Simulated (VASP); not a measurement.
# Si (I4_1/amd) in VASP: a series of runs

Si is run at these levels: PBE; tasks: single point.

All numbers are computed with VASP 6.6.1; they aren't measurements. Logs are shortened: lines on timing, memory, paths and dates and some standing lists are left out, and cuts for length are marked.

## Step 1: The cell of the first run

Symmetry: I4_1/amd, No. 141, tetragonal system. The conventional cell has a = 3.834 Å, b = 3.834 Å, c = 5.832 Å, α = 90.00°, β = 90.00°, γ = 90.00°. Within 3.2 Å of Si (site symmetry -4m2) lie 4 Si at 2.41 Å.

## Step 2: Single point, PBE (21.44 Å³/atom)

INCAR reads:

```
SYSTEM = Si
PREC = Accurate
ENCUT = 520
EDIFF = 1E-6
ISMEAR = 0
SIGMA = 0.05
LREAL = .FALSE.
LASPH = .TRUE.
NELM = 100
ALGO = Normal
ISIF = 2
LWAVE = .FALSE.
LCHARG = .FALSE.
GGA = PE
NBANDS = 11
```

KPOINTS reads:

```
Automatic mesh
0
G
  10 10 10
  0 0 0
```

POSCAR reads:

```
Si
1.0
    0.0000000000      2.7112591106      2.9159591734
    2.7112591106      0.0000000000      2.9159591734
    2.7112591106      2.7112591106      0.0000000000
Si
2
Direct
    0.5000000000      0.5000000000      0.5000000000
    0.7500000000      0.7500000000      0.7500000000
```

Potentials or basis: VASP PAW PBE potentials, release 64 (Si).

The run is started by

```sh
$ cat potpaw_PBE.64/Si/POTCAR > POTCAR
$ mpirun -np 1 vasp_std > vasp.out
```

OUTCAR:

```text
SYSTEM = Si
   PREC = Accurate
   ENCUT = 520
   EDIFF = 1E-6
   ISMEAR = 0
   LREAL = .FALSE.
   LASPH = .TRUE.
   NELM = 100
   ISIF = 2
   GGA = PE

 ion  position               nearest neighbor table
   1  0.500  0.500  0.500-   2 2.41   2 2.41   2 2.41   2 2.41
   2  0.750  0.750  0.750-   1 2.41   1 2.41   1 2.41   1 2.41

  LATTYP: Found a body centered tetragonal cell.
 ALAT       =     3.8342994053
 C/A-ratio  =     1.5209866863

  Lattice vectors:

 A1 = (  -2.7112591106,   0.0000000000,   2.9159591734)
 A2 = (   2.7112591106,   0.0000000000,   2.9159591734)
 A3 = (   0.0000000000,   2.7112591106,  -2.9159591734)

Analysis of symmetry for initial positions (statically):
=====================================================================
 Subroutine PRICEL returns:
 Original cell was already a primitive cell.

 Routine SETGRP: Setting up the symmetry group for a
 body centered tetragonal supercell.

 Subroutine GETGRP returns: Found 16 space group operations
 (whereof  8 operations were pure point group operations)
 out of a pool of 16 trial point group operations.

The static configuration has the point symmetry D_2d.
 The point group associated with its full space group is D_4h.

Analysis of symmetry for dynamics (positions and initial velocities):
=====================================================================
 Subroutine PRICEL returns:
 Original cell was already a primitive cell.

 Routine SETGRP: Setting up the symmetry group for a
 body centered tetragonal supercell.

 Subroutine GETGRP returns: Found 16 space group operations
 (whereof  8 operations were pure point group operations)
 out of a pool of 16 trial point group operations.

The dynamic configuration has the point symmetry D_2d.
 The point group associated with its full space group is D_4h.

 Subroutine INISYM returns: Found 16 space group operations
 (whereof  8 operations are pure point group operations),
 and found     1 'primitive' translations

----------------------------------------------------------------------------------------

                                     Primitive cell

  volume of cell :      42.8700

  direct lattice vectors                    reciprocal lattice vectors
     0.000000000  2.711259111  2.915959173    -0.184416162  0.184416162  0.171470165
     2.711259111  0.000000000  2.915959173     0.184416162 -0.184416162  0.171470165
     2.711259111  2.711259111  0.000000000     0.184416162  0.184416162 -0.171470165

  length of vectors
     3.981676012  3.981676012  3.834299405     0.312122827  0.312122827  0.312122827

  position of ions in fractional coordinates (direct lattice)
     0.500000000  0.500000000  0.500000000
     0.750000000  0.750000000  0.750000000

  ion indices of the primitive-cell ions
   primitive index   ion index
                 1           1
                 2           2

----------------------------------------------------------------------------------------

 KPOINTS: Automatic mesh

Automatic generation of k-mesh.
 Grid dimensions read from file:
 generate k-points for:   10   10   10

 Generating k-lattice:

  Cartesian coordinates                     Fractional coordinates (reciprocal lattice)
    -0.018441616  0.018441616  0.017147016     0.100000000  0.000000000  0.000000000
     0.018441616 -0.018441616  0.017147016     0.000000000  0.100000000  0.000000000
     0.018441616  0.018441616 -0.017147016    -0.000000000 -0.000000000  0.100000000

  Length of vectors
     0.031212283  0.031212283  0.031212283

  Shift w.r.t. Gamma in fractional coordinates (k-lattice)
     0.000000000  0.000000000  0.000000000

 Subroutine IBZKPT returns following result:
 ===========================================

 Found    102 irreducible k-points:

 Following reciprocal coordinates:
            Coordinates               Weight
  0.000000  0.000000  0.000000      1.000000
  0.100000 -0.000000  0.000000      8.000000
  0.200000 -0.000000  0.000000      8.000000
  0.300000 -0.000000  0.000000      8.000000
  0.400000 -0.000000  0.000000      8.000000
  0.500000 -0.000000  0.000000      4.000000
[... 16 lines left out ...]
  0.300000  0.300000  0.000000      2.000000
  0.400000  0.300000  0.000000      8.000000
 [... further k-points ...]
   k-points           NKPTS =    102   k-points in BZ     NKDIM =    102   number of bands    NBANDS=     11
   number of dos      NEDOS =    301   number of ions     NIONS =      2
   total plane-waves  NPLWV =  27000
   dimension x,y,z NGX =    30 NGY =   30 NGZ =   30
   dimension x,y,z NGXF=    60 NGYF=   60 NGZF=   60
   ions per type =               2
   NGX,Y,Z   is equivalent  to a cutoff of  12.53, 12.53, 13.01 a.u.
   NGXF,Y,Z  is equivalent  to a cutoff of  25.05, 25.05, 26.01 a.u.
 SYSTEM =  Si
   PREC   = accura    normal or accurate (medium, high low for compatibility)
   ISTART =      0    job   : 0-new  1-cont  2-samecut
   ICHARG =      2    charge: 1-file 2-atom 10-const
   ISPIN  =      1    spin polarized calculation?
   LNONCOLLINEAR =      F non collinear calculations
   LSORBIT =      F    spin-orbit coupling
   LASPH  =      T    aspherical Exc in radial PAW
   ENCUT  =  520.0 eV  38.22 Ry    6.18 a.u.   7.40  7.40  7.13*2*pi/ulx,y,z
   NELM   =    100;   NELMIN=  2; NELMDL= -5     # of ELM steps
   EDIFF  = 0.1E-05   stopping-criterion for ELM
   LREAL  =      F    real-space projection
   EDIFFG = 0.1E-04   stopping-criterion for IOM
   NSW    =      0    number of steps for IOM
   IBRION =     -1    ionic relax: 0-MD 1-quasi-New 2-CG
   NFREE  =      0    steps in history (QN), initial steepest desc. (CG)
   ISIF   =      2    stress and relaxation
   ISYM   =      2    0-nonsym 1-usesym 2-fastsym
   POTIM  = 0.5000    time-step for ionic-motion
   TEBEG  =    0.0;   TEEND  =   0.0 temperature during run
   PSTRESS=    0.0 pullay stress
   NELECT =       8.0000    total number of electrons
   NUPDOWN=      -1.0000    fix difference up-down
   EMIN   =  10.00;   EMAX   =-10.00  energy-range for DOS
   EFERMI =   0.00;   METHOD = LEGACY
   ISMEAR =     0;   SIGMA  =   0.05  broadening in eV -4-tet -1-fermi 0-gaus
   EFERMI_NEDOS =   21; number of points for ismear=-14 and -15
   IALGO  =     38    algorithm
   IMIX   =      4    mixing-type and parameters
     AMIX     =   0.40;   BMIX     =  1.00
     AMIX_MAG =   1.60;   BMIX_MAG =  1.00
  volume/ion in A,a.u.               =      21.44       144.65
  Fermi-wavevector in a.u.,A,eV,Ry     =   0.935521  1.767879 11.907820  0.875200
  Thomas-Fermi vector in A             =   2.062437
   LORBIT       =      0    0 simple, 1 ext, 2 COOP (PROOUT), +10 PAW based schemes
   GGA     = PE    functional components
   LHFCALC =     F    Hartree Fock is set to
   AEXX    =    0.0000 exact exchange contribution
   IVDW    =     0    specifies the selected vdW correction
   LEPSILON=     F    determine dielectric tensor
   LRPA    =     F    only Hartree local field effects (RPA)
 non-spin polarized calculation
 Gauss-broadening in eV      SIGMA  =   0.05
  energy-cutoff  :      520.00
  volume of cell :       42.87
 maximum number of plane-waves:      1170
 NGX is ok and might be reduce to    30
   NGX = 15   NGY = 15   NGZ = 15

 number of electron       8.0000000 magnetization

 Free energy of the ion-electron system (eV)
  ---------------------------------------------------
  ext. energy  EPLUGINS =         0.00000000
  ---------------------------------------------------
  free energy    TOTEN  =       -10.77640056 eV

  energy without entropy =      -10.77640055  energy(sigma->0) =      -10.77640055

 E-fermi :   5.5005     XC(G=0):  -9.1502

 val. band max:        5.3479598377   @ k =   0.0000   0.0000   0.0000
 cond. band min:       5.6584655479   @ k =   0.4000   0.0000   0.4000
 fundamental gap:      0.3105057102
 Fermi energy:         5.5005442125

 k-point     1 :       0.0000    0.0000    0.0000
  band No.  band energies     occupation
      1      -6.3374      2.00000
      2       4.8070      2.00000
      3       5.3480      1.99998
      4       5.3480      1.99998
      5       7.6321      0.00000
      6       7.6321      0.00000
      7       7.6886      0.00000
      8       7.8995      0.00000
      9      12.2003      0.00000
     10      12.8617      0.00000
     11      13.4914      0.00000

 k-point     2 :       0.1000   -0.0000    0.0000
  band No.  band energies     occupation
      1      -6.2137      2.00000
      2       3.9730      2.00000
      3       4.8307      2.00000
      4       5.1823      2.00000
      5       7.4716      0.00000
      6       7.9109      0.00000
      7       8.0913      0.00000
      8       8.8505      0.00000
      9      11.9633      0.00000
     10      13.0658      0.00000
     11      13.3737      0.00000

 k-point     3 :       0.2000   -0.0000    0.0000
  band No.  band energies     occupation
      1      -5.8490      2.00000
      2       2.2238      2.00000
      3       4.3899      2.00000
      4       4.8675      2.00000
      5       7.0564      0.00000
      6       8.4619      0.00000
      7       8.5181      0.00000
      8      10.5675      0.00000
      9      11.9484      0.00000
     10      12.5530      0.00000
     11      14.1176      0.00000

 k-point     4 :       0.3000   -0.0000    0.0000
  band No.  band energies     occupation
      1      -5.2707      2.00000
      2       0.5355      2.00000
      3       4.0166      2.00000
      4       4.5961      2.00000
      5       6.6575      0.00000
      6       8.6229      0.00000
      7       8.8080      0.00000
      8      12.1206      0.00000
      9      12.7428      0.00000
     10      12.7904      0.00000
     11      13.9776      0.00000
[... 239 lines left out ...]
 k-point    22 :      -0.2000    0.2000    0.0000
  band No.  band energies     occupation
      1      -5.0236      2.00000
      2       0.6753      2.00000
      3       2.1326      2.00000
      4       4.7099      2.00000
      5       8.2933      0.00000
      6       8.9032      0.00000
      7       9.0461      0.00000
      8      10.3736      0.00000
      9      11.5349      0.00000
     10      15.2648      0.00000
     11      15.9447      0.00000

 k-point    23 :       0.3000    0.3000    0.0000
  band No.  band energies     occupation
      1      -4.9879      2.00000
      2       0.4309      2.00000
      3       3.3925      2.00000
      4       3.3925      2.00000
      5       6.5154      0.00000
      6       7.7347      0.00000
      7      11.4646      0.00000
      8      11.4646      0.00000
      9      13.1381      0.00000
     10      15.0007      0.00000
     11      16.6561      0.00000

 k-point    24 :       0.4000    0.3000    0.0000
  band No.  band energies     occupation
      1      -4.4413      2.00000
      2      -0.4519      2.00000
      3       2.7058      2.00000
      4       3.2209      2.00000
      5       6.7004      0.00000
      6       7.7537      0.00000
      7      11.6240      0.00000
      8      12.0221      0.00000
      9      14.8171      0.00000
     10      15.6425      0.00000
     11      16.5821      0.00000

 [... further k-points ...]
[... 5 lines left out ...]
  --------------------------------------------------------------------------------------
  -------------------------------------------------------------------------------------
  Total       -0.3559071     -0.3559071     -2.4147511      0.0000000      0.0000000      0.0000000
  in kB      -13.3012898    -13.3012898    -90.2463121      0.0000000      0.0000000      0.0000000
  external PRESSURE =     -38.9496306 kB  Pullay stress =       0.0000000 kB

 VOLUME and BASIS-vectors are now :
 -----------------------------------------------------------------------------
  energy-cutoff  :      520.00
  volume of cell :       42.87
      direct lattice vectors                 reciprocal lattice vectors
     0.000000000  2.711259111  2.915959173    -0.184416162  0.184416162  0.171470165
     2.711259111  0.000000000  2.915959173     0.184416162 -0.184416162  0.171470165
     2.711259111  2.711259111  0.000000000     0.184416162  0.184416162 -0.171470165

 POSITION                                       TOTAL-FORCE (eV/Angst)
 -----------------------------------------------------------------------------------
      2.71126      2.71126      2.91596        -0.000000     -0.000000      0.000000
      4.06689      4.06689      4.37394         0.000000      0.000000      0.000000
 -----------------------------------------------------------------------------------
    total drift:                                0.000000     -0.000000     -0.000000

  FREE ENERGIE OF THE ION-ELECTRON SYSTEM (eV)
  ---------------------------------------------------
  free  energy   TOTEN  =       -10.7764005599 eV

  energy  without entropy=      -10.7764005495  energy(sigma->0) =      -10.77640055
```

It took 70 s on 1 thread of Intel Xeon 8259CL, shared host; peak memory 0.18 GiB.

What came out:

```
Free energy            : -10.7764 eV
Pressure               : -3.9 GPa
Band gap on the k mesh : 0.31 eV (least direct gap 1.93 eV)
```

Stress tensor (GPa, compression positive):
```
-1.33  0.00  0.00
 0.00 -1.33  0.00
 0.00  0.00 -9.02
```

Caveat: the cell stands under tension.

(Part 1 of 2 ends here.)
